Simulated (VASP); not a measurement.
# K3Rb (I4/mmm) in VASP: single point with PBEsol

Aim: the single point of K3Rb with PBEsol.

Everything below comes from runs of VASP 6.6.1. Logs are shortened: lines on timing, memory, paths and dates and some standing lists are left out, and cuts for length are marked.

### 1 The cell of the first run

Symmetry: I4/mmm, No. 139, tetragonal system. The conventional cell has a = 6.909 Å, b = 6.909 Å, c = 13.710 Å, α = 90.00°, β = 90.00°, γ = 90.00°.

### 2 Single point, PBEsol

File INCAR:

```
ALGO = Normal ; EDIFF = 1E-7
ENCUT = 520 ; GGA = PS
ISIF = 2 ; ISMEAR = 0
LASPH = True ; LCHARG = False
LREAL = False ; LWAVE = False
NBANDS = 26 ; NELM = 100
PREC = Accurate ; SIGMA = 0.1
```

File KPOINTS:

```
k-points
0
Gamma
  5 5 5
```

File POSCAR:

```
K3Rb
1.0
   -3.4545057700      3.4545057700      6.8551433300
    3.4545057700     -3.4545057700      6.8551433300
    3.4545057700      3.4545057700     -6.8551433300
K Rb
3 1
Direct
    0.7500000000      0.2500000000      0.5000000000
    0.2500000000      0.7500000000      0.5000000000
    0.5000000000      0.5000000000      0.0000000000
    0.0000000000      0.0000000000      0.0000000000
```

Potentials or basis: VASP PAW PBE potentials, release 64 (K_sv, Rb_sv).

On the command line:

```console
$ cat potpaw_PBE.64/K_sv/POTCAR potpaw_PBE.64/Rb_sv/POTCAR > POTCAR
$ mpirun -np 1 vasp_std > vasp.out
```

OUTCAR:

```text
EDIFF = 1E-7
   ENCUT = 520
   GGA = PS
   ISIF = 2
   ISMEAR = 0
   LASPH = True
   LREAL = False
   NELM = 100
   PREC = Accurate

 ion  position               nearest neighbor table
   1  0.750  0.250  0.500-
   2  0.250  0.750  0.500-
   3  0.500  0.500  0.000-
   4  0.000  0.000  0.000-

  LATTYP: Found a body centered tetragonal cell.
 ALAT       =     6.9090115400
 C/A-ratio  =     1.9844063917

  Lattice vectors:

 A1 = (  -3.4545057700,   3.4545057700,   6.8551433300)
 A2 = (   3.4545057700,  -3.4545057700,   6.8551433300)
 A3 = (   3.4545057700,   3.4545057700,  -6.8551433300)

Analysis of symmetry for initial positions (statically):
=====================================================================
 Subroutine PRICEL returns:
 Original cell was already a primitive cell.

 Routine SETGRP: Setting up the symmetry group for a
 body centered tetragonal supercell.

 Subroutine GETGRP returns: Found 16 space group operations
 (whereof 16 operations were pure point group operations)
 out of a pool of 16 trial point group operations.

The static configuration has the point symmetry D_4h.

Analysis of symmetry for dynamics (positions and initial velocities):
=====================================================================
 Subroutine PRICEL returns:
 Original cell was already a primitive cell.

 Routine SETGRP: Setting up the symmetry group for a
 body centered tetragonal supercell.

 Subroutine GETGRP returns: Found 16 space group operations
 (whereof 16 operations were pure point group operations)
 out of a pool of 16 trial point group operations.

The dynamic configuration has the point symmetry D_4h.

 Subroutine INISYM returns: Found 16 space group operations
 (whereof 16 operations are pure point group operations),
 and found     1 'primitive' translations

----------------------------------------------------------------------------------------

                                     Primitive cell

  volume of cell :     327.2264

  direct lattice vectors                    reciprocal lattice vectors
    -3.454505770  3.454505770  6.855143330     0.000000000  0.144738505  0.072937935
     3.454505770 -3.454505770  6.855143330     0.144738505  0.000000000  0.072937935
     3.454505770  3.454505770 -6.855143330     0.144738505  0.144738505  0.000000000

  length of vectors
     8.417850694  8.417850694  8.417850694     0.162077689  0.162077689  0.204691156

  position of ions in fractional coordinates (direct lattice)
     0.750000000  0.250000000  0.500000000
     0.250000000  0.750000000  0.500000000
     0.500000000  0.500000000  0.000000000
     0.000000000  0.000000000  0.000000000

  ion indices of the primitive-cell ions
   primitive index   ion index
                 1           1
                 2           2
                 3           3
                 4           4

----------------------------------------------------------------------------------------

 KPOINTS: k-points

Automatic generation of k-mesh.
 Grid dimensions read from file:
 generate k-points for:    5    5    5

 Generating k-lattice:

  Cartesian coordinates                     Fractional coordinates (reciprocal lattice)
     0.000000000  0.028947701  0.014587587     0.200000000  0.000000000  0.000000000
     0.028947701  0.000000000  0.014587587     0.000000000  0.200000000  0.000000000
     0.028947701  0.028947701  0.000000000     0.000000000  0.000000000  0.200000000

  Length of vectors
     0.032415538  0.032415538  0.040938231

  Shift w.r.t. Gamma in fractional coordinates (k-lattice)
     0.000000000  0.000000000  0.000000000

 Subroutine IBZKPT returns following result:
 ===========================================

 Found     18 irreducible k-points:

 Following reciprocal coordinates:
            Coordinates               Weight
  0.000000  0.000000  0.000000      1.000000
  0.200000 -0.000000  0.000000      8.000000
  0.400000  0.000000  0.000000      8.000000
  0.200000  0.200000  0.000000      8.000000
  0.400000  0.200000  0.000000     16.000000
 -0.400000  0.200000  0.000000     16.000000
[... 10 lines left out ...]
 -0.400000  0.400000  0.400000      4.000000
 -0.400000 -0.400000  0.400000      2.000000
   k-points           NKPTS =     18   k-points in BZ     NKDIM =     18   number of bands    NBANDS=     26
   number of dos      NEDOS =    301   number of ions     NIONS =      4
   total plane-waves  NPLWV = 262144
   dimension x,y,z NGX =    64 NGY =   64 NGZ =   64
   dimension x,y,z NGXF=   128 NGYF=  128 NGZF=  128
   ions per type =               3   1
   NGX,Y,Z   is equivalent  to a cutoff of  12.64, 12.64, 12.64 a.u.
   NGXF,Y,Z  is equivalent  to a cutoff of  25.28, 25.28, 25.28 a.u.
 SYSTEM =  unknown system
   PREC   = accura    normal or accurate (medium, high low for compatibility)
   ISTART =      0    job   : 0-new  1-cont  2-samecut
   ICHARG =      2    charge: 1-file 2-atom 10-const
   ISPIN  =      1    spin polarized calculation?
   LNONCOLLINEAR =      F non collinear calculations
   LSORBIT =      F    spin-orbit coupling
   LASPH  =      T    aspherical Exc in radial PAW
   ENCUT  =  520.0 eV  38.22 Ry    6.18 a.u.  15.65 15.65 15.65*2*pi/ulx,y,z
   NELM   =    100;   NELMIN=  2; NELMDL= -5     # of ELM steps
   EDIFF  = 0.1E-06   stopping-criterion for ELM
   LREAL  =      F    real-space projection
   EDIFFG = 0.1E-05   stopping-criterion for IOM
   NSW    =      0    number of steps for IOM
   IBRION =     -1    ionic relax: 0-MD 1-quasi-New 2-CG
   NFREE  =      0    steps in history (QN), initial steepest desc. (CG)
   ISIF   =      2    stress and relaxation
   ISYM   =      2    0-nonsym 1-usesym 2-fastsym
   POTIM  = 0.5000    time-step for ionic-motion
   TEBEG  =    0.0;   TEEND  =   0.0 temperature during run
   PSTRESS=    0.0 pullay stress
   NELECT =      36.0000    total number of electrons
   NUPDOWN=      -1.0000    fix difference up-down
   EMIN   =  10.00;   EMAX   =-10.00  energy-range for DOS
   EFERMI =   0.00;   METHOD = LEGACY
   ISMEAR =     0;   SIGMA  =   0.10  broadening in eV -4-tet -1-fermi 0-gaus
   EFERMI_NEDOS =   21; number of points for ismear=-14 and -15
   IALGO  =     38    algorithm
   IMIX   =      4    mixing-type and parameters
     AMIX     =   0.40;   BMIX     =  1.00
     AMIX_MAG =   1.60;   BMIX_MAG =  1.00
  volume/ion in A,a.u.               =      81.81       552.06
  Fermi-wavevector in a.u.,A,eV,Ry     =   0.784440  1.482376  8.372285  0.615346
  Thomas-Fermi vector in A             =   1.888573
   LORBIT       =      0    0 simple, 1 ext, 2 COOP (PROOUT), +10 PAW based schemes
   GGA     = PS    functional components
   LHFCALC =     F    Hartree Fock is set to
   AEXX    =    0.0000 exact exchange contribution
   IVDW    =     0    specifies the selected vdW correction
   LEPSILON=     F    determine dielectric tensor
   LRPA    =     F    only Hartree local field effects (RPA)
 non-spin polarized calculation
 Gauss-broadening in eV      SIGMA  =   0.10
  energy-cutoff  :      520.00
  volume of cell :      327.23
 maximum number of plane-waves:      8837
   NGX = 31   NGY = 31   NGZ = 31

 number of electron      35.9999998 magnetization

 Free energy of the ion-electron system (eV)
  ---------------------------------------------------
  ext. energy  EPLUGINS =         0.00000000
  ---------------------------------------------------
  free energy    TOTEN  =        -4.41315309 eV

  energy without entropy =       -4.40031744  energy(sigma->0) =       -4.40673526

 E-fermi :  -0.2212     XC(G=0):  -5.5274

 val. band max:       -0.2413466596   @ k =   0.2000   0.2000   0.2000
 cond. band min:      -0.1967941278   @ k =  -0.2000   0.2000   0.2000
 fundamental gap:      0.0445525318
 Fermi energy:        -0.2211909640

 k-point     1 :       0.0000    0.0000    0.0000
  band No.  band energies     occupation
      1     -32.2983      2.00000
      2     -32.2968      2.00000
      3     -32.2895      2.00000
      4     -29.0245      2.00000
      5     -15.8507      2.00000
      6     -15.8453      2.00000
[... 18 lines left out ...]
     25       1.5022      0.00000
     26       1.9404      0.00000

 k-point     2 :       0.2000   -0.0000    0.0000
  band No.  band energies     occupation
      1     -32.2981      2.00000
      2     -32.2969      2.00000
      3     -32.2895      2.00000
      4     -29.0245      2.00000
      5     -15.8497      2.00000
      6     -15.8445      2.00000
[... 18 lines left out ...]
     25       1.7683      0.00000
     26       1.8501      0.00000

 k-point     3 :       0.4000    0.0000    0.0000
  band No.  band energies     occupation
      1     -32.2977      2.00000
      2     -32.2973      2.00000
      3     -32.2896      2.00000
      4     -29.0245      2.00000
      5     -15.8481      2.00000
      6     -15.8429      2.00000
[... 18 lines left out ...]
     25       2.0081      0.00000
     26       2.4727      0.00000

 k-point     4 :       0.2000    0.2000    0.0000
  band No.  band energies     occupation
      1     -32.2980      2.00000
      2     -32.2970      2.00000
      3     -32.2896      2.00000
      4     -29.0245      2.00000
      5     -15.8495      2.00000
      6     -15.8471      2.00000
[... 18 lines left out ...]
     25       2.1074      0.00000
     26       2.1230      0.00000

 k-point     5 :       0.4000    0.2000    0.0000
  band No.  band energies     occupation
      1     -32.2977      2.00000
      2     -32.2973      2.00000
      3     -32.2896      2.00000
      4     -29.0245      2.00000
      5     -15.8483      2.00000
      6     -15.8480      2.00000
[... 18 lines left out ...]
     25       2.1870      0.00000
     26       2.5270      0.00000

 k-point     6 :      -0.4000    0.2000    0.0000
  band No.  band energies     occupation
      1     -32.2977      2.00000
      2     -32.2973      2.00000
      3     -32.2896      2.00000
      4     -29.0245      2.00000
      5     -15.8500      2.00000
      6     -15.8468      2.00000
[... 253 lines left out ...]
 k-point    15 :      -0.2000   -0.4000    0.2000
  band No.  band energies     occupation
      1     -32.2981      2.00000
      2     -32.2969      2.00000
      3     -32.2896      2.00000
      4     -29.0245      2.00000
      5     -15.8476      2.00000
      6     -15.8472      2.00000
[... 18 lines left out ...]
     25       2.0218      0.00000
     26       2.2751      0.00000

 k-point    16 :      -0.2000   -0.2000    0.2000
  band No.  band energies     occupation
      1     -32.2983      2.00000
      2     -32.2968      2.00000
      3     -32.2895      2.00000
      4     -29.0245      2.00000
      5     -15.8484      2.00000
      6     -15.8475      2.00000
[... 18 lines left out ...]
     25       1.8577      0.00000
     26       2.0483      0.00000

 k-point    17 :      -0.4000    0.4000    0.4000
  band No.  band energies     occupation
      1     -32.2980      2.00000
      2     -32.2969      2.00000
      3     -32.2896      2.00000
      4     -29.0245      2.00000
      5     -15.8487      2.00000
      6     -15.8485      2.00000
[... 18 lines left out ...]
     25       2.3384      0.00000
     26       2.4179      0.00000

 k-point    18 :      -0.4000   -0.4000    0.4000
  band No.  band energies     occupation
      1     -32.2982      2.00000
      2     -32.2968      2.00000
      3     -32.2896      2.00000
      4     -29.0245      2.00000
      5     -15.8500      2.00000
      6     -15.8500      2.00000
[... 18 lines left out ...]
     25       2.3588      0.00000
     26       2.7826      0.00000

------------------------ aborting loop because EDIFF is reached ----------------------------------------

  FORCE on cell =-STRESS in cart. coord.  units (eV):
  Direction    XX          YY          ZZ          XY          YZ          ZX
  --------------------------------------------------------------------------------------
  -------------------------------------------------------------------------------------
  Total       -0.5545610     -0.5545610     -0.5410314      0.0000000     -0.0000000      0.0000000
  in kB       -2.7152609     -2.7152609     -2.6490164      0.0000000     -0.0000000      0.0000000
  external PRESSURE =      -2.6931794 kB  Pullay stress =       0.0000000 kB

 VOLUME and BASIS-vectors are now :
 -----------------------------------------------------------------------------
  energy-cutoff  :      520.00
  volume of cell :      327.23
      direct lattice vectors                 reciprocal lattice vectors
    -3.454505770  3.454505770  6.855143330     0.000000000  0.144738505  0.072937935
     3.454505770 -3.454505770  6.855143330     0.144738505  0.000000000  0.072937935
     3.454505770  3.454505770 -6.855143330     0.144738505  0.144738505  0.000000000

 POSITION                                       TOTAL-FORCE (eV/Angst)
 -----------------------------------------------------------------------------------
      0.00000      3.45451      3.42757         0.000000     -0.000000      0.000000
      3.45451      0.00000      3.42757        -0.000000     -0.000000     -0.000000
      0.00000      0.00000      6.85514         0.000000      0.000000      0.000000
      0.00000      0.00000      0.00000         0.000000      0.000000      0.000000
 -----------------------------------------------------------------------------------
    total drift:                               -0.000000     -0.000000     -0.000000

  FREE ENERGIE OF THE ION-ELECTRON SYSTEM (eV)
  ---------------------------------------------------
  free  energy   TOTEN  =        -4.4131530877 eV

  energy  without entropy=       -4.4003174369  energy(sigma->0) =       -4.40673526
```

Run time: 4 min. Hardware: 1 thread of Intel Xeon Platinum 8375C at 2.90GHz (Ice Lake), shared host; peak memory 0.61 GiB.

Results:

| Item | Value |
| --- | --- |
| Free energy | -4.4132 eV |
| Pressure | -0.3 GPa |
| Band gap on the k mesh | zero (band 18 reaches 0.62 eV, above the bottom of band 19 at -0.71 eV) |

Levels at points of the mesh, in eV from the Fermi level:
```tsv
k point	band 16	band 17	band 18	band 19	band 20	band 21
(0.00, 0.00, 0.00)	-12.90	-2.06	0.84	1.24	1.30	1.51
```

Caveat: the PAW data sets were made with another functional, which shifts forces and pressure a little.
